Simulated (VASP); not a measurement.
# ReS2 (P-1) in VASP: single point with LDA

Aim: the single point of ReS2 with LDA.

Everything below comes from runs of VASP 6.6.1. Logs are shortened: lines on timing, memory, paths and dates and some standing lists are left out, and cuts for length are marked.

**1. The cell of the first run**

The typed cell holds 24 atoms: a = 6.286 Å, b = 6.389 Å, c = 12.246 Å, α = 75.75°, β = 89.61°, γ = 61.24°.

**2. Single point, LDA**

INCAR reads:

```
  PREC = Accurate
  ENCUT = 520
  EDIFF = 1E-6
  ISMEAR = 0
  SIGMA = 0.01
  LREAL = Auto
  LASPH = True
  NELM = 60
  ALGO = Normal
  ISIF = 2
  LWAVE = False
  LCHARG = True
  GGA = CA
  LELF = True
  LVHAR = True
  NBANDS = 94
  LUSENCCL = False
```

KPOINTS reads:

```
regular mesh
0
Gamma
  4 4 2
```

POSCAR reads:

```
ReS2
1.0
    6.2862949974     -0.0071531258     -0.0095138932
    3.0806816648      5.5974219844      0.0130592160
    0.1055419417      3.3543000464     11.7771960017
Re S
8 16
Direct
    0.1877381792      0.0651189263      0.2461053639
    0.3122705499      0.4348635317      0.2538978965
    0.7618096522      0.0362733940      0.2487549977
    0.6877294501      0.5651364683      0.7461021035
    0.8122618208      0.9348810737      0.7538946361
    0.2618018011      0.5362910859      0.7487519010
    0.7381981989      0.4637089141      0.2512480990
    0.2381903478      0.9637266060      0.7512450023
    0.9050767715      0.7148867431      0.1499429693
    0.6023388212      0.7778914377      0.8822188506
    0.3628418046      0.7550827355      0.1363507072
    0.1457209412      0.7194431901      0.8971366574
    0.3542692698      0.7805756219      0.6028604099
    0.1371670823      0.7448990167      0.3636529843
    0.6371581954      0.2449172645      0.8636492928
    0.8628329177      0.2551009833      0.6363470157
    0.1023465596      0.2778743339      0.3822215055
    0.5949321658      0.7850936475      0.3500618621
    0.0949232285      0.2851132569      0.8500570307
    0.4050678342      0.2149063525      0.6499381379
    0.8542790588      0.2805568099      0.1028633426
    0.6457307302      0.2194243781      0.3971395901
    0.3976611788      0.2221085623      0.1177811494
    0.8976534404      0.7221256661      0.6177784945
```

Potentials or basis: VASP PAW LDA potentials, release 64 (Re, S).

On the command line:

```bash
$ cat potpaw_LDA.64/Re/POTCAR potpaw_LDA.64/S/POTCAR > POTCAR
$ mpirun -np 1 vasp_std > vasp.out
```

OUTCAR:

```text
PREC = Accurate
   ENCUT = 520
   EDIFF = 1E-6
   ISMEAR = 0
   LREAL = Auto
   LASPH = True
   NELM = 60
   ISIF = 2
   GGA = CA

 ion  position               nearest neighbor table
   1  0.188  0.065  0.246-  17 2.31  21 2.33  14 2.35  23 2.38  18 2.43  11 2.48   7 2.76   3 2.77
                             2 2.85
   2  0.312  0.435  0.254-  23 2.31  22 2.33  11 2.35  17 2.38   9 2.43  14 2.48   3 2.76   7 2.77
                             1 2.85
   3  0.762  0.036  0.249-  22 2.33  21 2.34  14 2.35  23 2.39  18 2.42   9 2.43   7 2.67   2 2.76
                             1 2.77
   4  0.688  0.565  0.746-  10 2.31  13 2.33  15 2.35  24 2.38  19 2.43  16 2.48   8 2.76   6 2.77
                             5 2.85
   5  0.812  0.935  0.754-  24 2.31  12 2.33  16 2.35  10 2.38  20 2.43  15 2.48   6 2.76   8 2.77
                             4 2.85
   6  0.262  0.536  0.749-  12 2.33  13 2.34  15 2.35  24 2.39  19 2.42  20 2.43   8 2.67   5 2.76
                             4 2.77
   7  0.738  0.464  0.251-  21 2.33  22 2.34  11 2.35  17 2.39   9 2.42  18 2.43   3 2.67   1 2.76
                             2 2.77
   8  0.238  0.964  0.751-  13 2.33  12 2.34  16 2.35  10 2.39  20 2.42  19 2.43   6 2.67   4 2.76
                             5 2.77
   9  0.905  0.715  0.150-   7 2.42   2 2.43   3 2.43
  10  0.602  0.778  0.882-   4 2.31   5 2.38   8 2.39
  11  0.363  0.755  0.136-   2 2.35   7 2.35   1 2.48
  12  0.146  0.719  0.897-   6 2.33   5 2.33   8 2.34
  13  0.354  0.781  0.603-   8 2.33   4 2.33   6 2.34
  14  0.137  0.745  0.364-   1 2.35   3 2.35   2 2.48
[... 8 lines left out ...]
  23  0.398  0.222  0.118-   2 2.31   1 2.38   3 2.39
  24  0.898  0.722  0.618-   5 2.31   4 2.38   6 2.39

  LATTYP: Found a triclinic cell.
 ALAT       =     6.3892020577
 B/A-ratio  =     0.9838953612
 C/A-ratio  =     1.9166731681
 COS(alpha) =     0.0068512875
 COS(beta)  =     0.2460866843
 COS(gamma) =     0.4811691819

  Lattice vectors:

 A1 = (  -3.0806816648,  -5.5974219844,  -0.0130592160)
 A2 = (  -6.2862949974,   0.0071531258,   0.0095138932)
 A3 = (  -0.1055419417,  -3.3543000464, -11.7771960017)

Analysis of symmetry for initial positions (statically):
=====================================================================
 Subroutine PRICEL returns:
 Original cell was already a primitive cell.

 Routine SETGRP: Setting up the symmetry group for a
 triclinic supercell.

 Subroutine GETGRP returns: Found  2 space group operations
 (whereof  2 operations were pure point group operations)
 out of a pool of  2 trial point group operations.

[... 154 lines left out ...]
   LREAL  =      T    real-space projection
   EDIFFG = 0.1E-04   stopping-criterion for IOM
   NSW    =      0    number of steps for IOM
[... 5 lines left out ...]
   TEBEG  =    0.0;   TEEND  =   0.0 temperature during run
   PSTRESS=    0.0 pullay stress
   NELECT =     152.0000    total number of electrons
   NUPDOWN=      -1.0000    fix difference up-down
   EMIN   =  10.00;   EMAX   =-10.00  energy-range for DOS
   EFERMI =   0.00;   METHOD = LEGACY
   ISMEAR =     0;   SIGMA  =   0.01  broadening in eV -4-tet -1-fermi 0-gaus
   EFERMI_NEDOS =   21; number of points for ismear=-14 and -15
   IALGO  =     38    algorithm
   IMIX   =      4    mixing-type and parameters
     AMIX     =   0.40;   BMIX     =  1.00
     AMIX_MAG =   1.60;   BMIX_MAG =  1.00
  volume/ion in A,a.u.               =      17.26       116.49
  Fermi-wavevector in a.u.,A,eV,Ry     =   1.171977  2.214715 18.688008  1.373530
  Thomas-Fermi vector in A             =   2.308413
   LORBIT       =      0    0 simple, 1 ext, 2 COOP (PROOUT), +10 PAW based schemes
   GGA     = CA    functional components
   LHFCALC =     F    Hartree Fock is set to
   AEXX    =    0.0000 exact exchange contribution
   IVDW    =     0    specifies the selected vdW correction
   LEPSILON=     F    determine dielectric tensor
   LRPA    =     F    only Hartree local field effects (RPA)
 non-spin polarized calculation
 Gauss-broadening in eV      SIGMA  =   0.01
  energy-cutoff  :      520.00
  volume of cell :      414.30
 maximum number of plane-waves:     11177
 NGX is ok and might be reduce to    48
   NGX = 23   NGY = 23   NGZ = 45

 number of electron     151.9999998 magnetization

 Free energy of the ion-electron system (eV)
  ---------------------------------------------------
  ext. energy  EPLUGINS =         0.00000000
  ---------------------------------------------------
  free energy    TOTEN  =      -200.42224013 eV

  energy without entropy =     -200.42224013  energy(sigma->0) =     -200.42224013

 E-fermi :   6.1198     XC(G=0): -11.2101

 val. band max:        6.0352811746   @ k =   0.0000   0.2500   0.5000
 cond. band min:       7.1975680147   @ k =   0.0000   0.0000   0.0000
 fundamental gap:      1.1622868401
 Fermi energy:         6.1198145529

 k-point     1 :       0.0000    0.0000    0.0000
  band No.  band energies     occupation
      1      -9.3225      2.00000
      2      -9.0572      2.00000
      3      -7.8436      2.00000
      4      -7.5505      2.00000
      5      -7.3383      2.00000
      6      -7.2489      2.00000
[... 1809 lines left out ...]
     87       8.4625      0.00000
     88       8.4637      0.00000
 [bands above 88 left out]

------------------------ aborting loop because EDIFF is reached ----------------------------------------

  FORCE on cell =-STRESS in cart. coord.  units (eV):
  Direction    XX          YY          ZZ          XY          YZ          ZX
  --------------------------------------------------------------------------------------
  -------------------------------------------------------------------------------------
  Total        5.3143938      5.3663569      5.1935953     -0.0283772     -0.1028609      0.0063475
  in kB       20.5519659     20.7529190     20.0848109     -0.1097412     -0.3977866      0.0245471
  external PRESSURE =      20.4632320 kB  Pullay stress =       0.0000000 kB

 VOLUME and BASIS-vectors are now :
 -----------------------------------------------------------------------------
  energy-cutoff  :      520.00
  volume of cell :      414.30
      direct lattice vectors                 reciprocal lattice vectors
     6.286294997 -0.007153126 -0.009513893     0.159012157 -0.087571197  0.023516431
     3.080681665  5.597421984  0.013059216     0.000126314  0.178702903 -0.050898065
     0.105541942  3.354300046 11.777196002     0.000128314 -0.000268898  0.084985290

 POSITION                                       TOTAL-FORCE (eV/Angst)
 -----------------------------------------------------------------------------------
      1.40676      1.18867      2.89750         0.025085     -0.024064     -0.012662
      3.32950      3.28353      2.99291        -0.025153      0.023893      0.012669
      4.92696      1.03199      2.92286        -0.012894     -0.046781     -0.012633
      6.14302      5.66104      8.78783         0.025153     -0.023893     -0.012669
      8.06576      7.75590      8.88325        -0.025085      0.024064      0.012662
      3.37693      5.51151      8.82271        -0.013303     -0.047021     -0.012826
[... 16 lines left out ...]
      3.19649      1.63546      1.38625        -0.002976     -0.033707     -0.132747
      7.93276      6.10784      7.27659        -0.002668     -0.034053     -0.132421
 -----------------------------------------------------------------------------------
    total drift:                               -0.000000      0.000000      0.000000

  FREE ENERGIE OF THE ION-ELECTRON SYSTEM (eV)
  ---------------------------------------------------
  free  energy   TOTEN  =      -200.4222401279 eV

  energy  without entropy=     -200.4222401279  energy(sigma->0) =     -200.42224013
```

OSZICAR:

```text
N       E                     dE             d eps       ncg     rms          rms(c)
DAV:   1     0.169602332455E+04    0.16960E+04   -0.59890E+04  4008   0.151E+03
DAV:   2     0.101066311401E+03   -0.15950E+04   -0.14873E+04  5532   0.795E+02
DAV:   3    -0.180790374001E+03   -0.28186E+03   -0.26688E+03  6544   0.263E+02
DAV:   4    -0.208121909962E+03   -0.27332E+02   -0.26674E+02  6672   0.997E+01
DAV:   5    -0.210512282629E+03   -0.23904E+01   -0.23580E+01  6712   0.248E+01    0.111E+02
DAV:   6    -0.202327881097E+03    0.81844E+01   -0.44193E+01  7272   0.419E+01    0.404E+01
DAV:   7    -0.201354868355E+03    0.97301E+00   -0.19631E+01  7176   0.259E+01    0.282E+01
DAV:   8    -0.200471546512E+03    0.88332E+00   -0.24259E+00  6992   0.116E+01    0.380E+00
DAV:   9    -0.200430997989E+03    0.40549E-01   -0.10297E+00  7128   0.480E+00    0.148E+00
DAV:  10    -0.200424521402E+03    0.64766E-02   -0.11026E-01  6696   0.235E+00    0.175E+00
DAV:  11    -0.200423285666E+03    0.12357E-02   -0.88069E-03  6712   0.650E-01    0.990E-01
DAV:  12    -0.200422939143E+03    0.34652E-03   -0.63111E-03  6776   0.382E-01    0.260E-01
DAV:  13    -0.200422312844E+03    0.62630E-03   -0.25855E-03  6792   0.422E-01    0.239E-01
DAV:  14    -0.200422272481E+03    0.40363E-04   -0.36227E-04  6968   0.121E-01    0.116E-01
DAV:  15    -0.200422248405E+03    0.24077E-04   -0.82647E-05  7112   0.477E-02    0.585E-02
DAV:  16    -0.200422241874E+03    0.65310E-05   -0.33927E-05  7152   0.290E-02    0.499E-02
DAV:  17    -0.200422240607E+03    0.12667E-05   -0.19164E-06  3336   0.140E-02    0.432E-02
DAV:  18    -0.200422240128E+03    0.47914E-06   -0.32152E-06  3744   0.984E-03
   1 F= -.20042224E+03 E0= -.20042224E+03  d E =-.325904E-34
```

stdout:

```text
[vt-gpu-o9-0:27730] opal_ifinit: socket() failed with errno=97
 Offloading initialized ...    1 GPUs detected
 POSCAR found type information on POSCAR ReS
 POSCAR found :  2 types and      24 ions
 scaLAPACK will be used selectively (only on CPU)
 LDA part: xc-table for (Slater(with rela. corr.)+CA(PZ))
 , standard interpolation
 POSCAR, INCAR and KPOINTS ok, starting setup
 FFT: planning ... GRIDC
 FFT: planning ... GRID_SOFT
 FFT: planning ... GRID
 WAVECAR not read
 entering main loop
```

It took 2.8 min on 1 × NVIDIA H100 80GB with 1 thread of Intel Xeon Platinum 8481C at 2.70GHz (Sapphire Rapids), shared host; peak memory 1.7 GiB.

What came out:

```
Free energy            : -200.4222 eV
Pressure               : 2.0 GPa
Largest force          : 0.169 eV/Å
Band gap on the k mesh : 1.16 eV
```

Forces on the atoms (eV/Å):
```
Re   0.025 -0.024 -0.013
Re  -0.025  0.024  0.013
Re  -0.013 -0.047 -0.013
Re   0.025 -0.024 -0.013
Re  -0.025  0.024  0.013
Re  -0.013 -0.047 -0.013
Re   0.013  0.047  0.013
Re   0.013  0.047  0.013
S    0.006  0.007 -0.071
S    0.003  0.034  0.133
S   -0.005  0.051 -0.094
S   -0.002 -0.003  0.169
S    0.002  0.003 -0.169
S    0.006 -0.051  0.094
S    0.005 -0.051  0.094
S   -0.006  0.051 -0.094
S    0.003  0.034  0.132
S   -0.006 -0.008  0.070
S   -0.006 -0.007  0.071
S    0.006  0.008 -0.070
S    0.002  0.003 -0.169
S   -0.002 -0.003  0.169
S   -0.003 -0.034 -0.133
S   -0.003 -0.034 -0.132
```

Caveat: spin-orbit coupling is left out, which moves the levels of the heavy elements. A k mesh can miss the band edges.
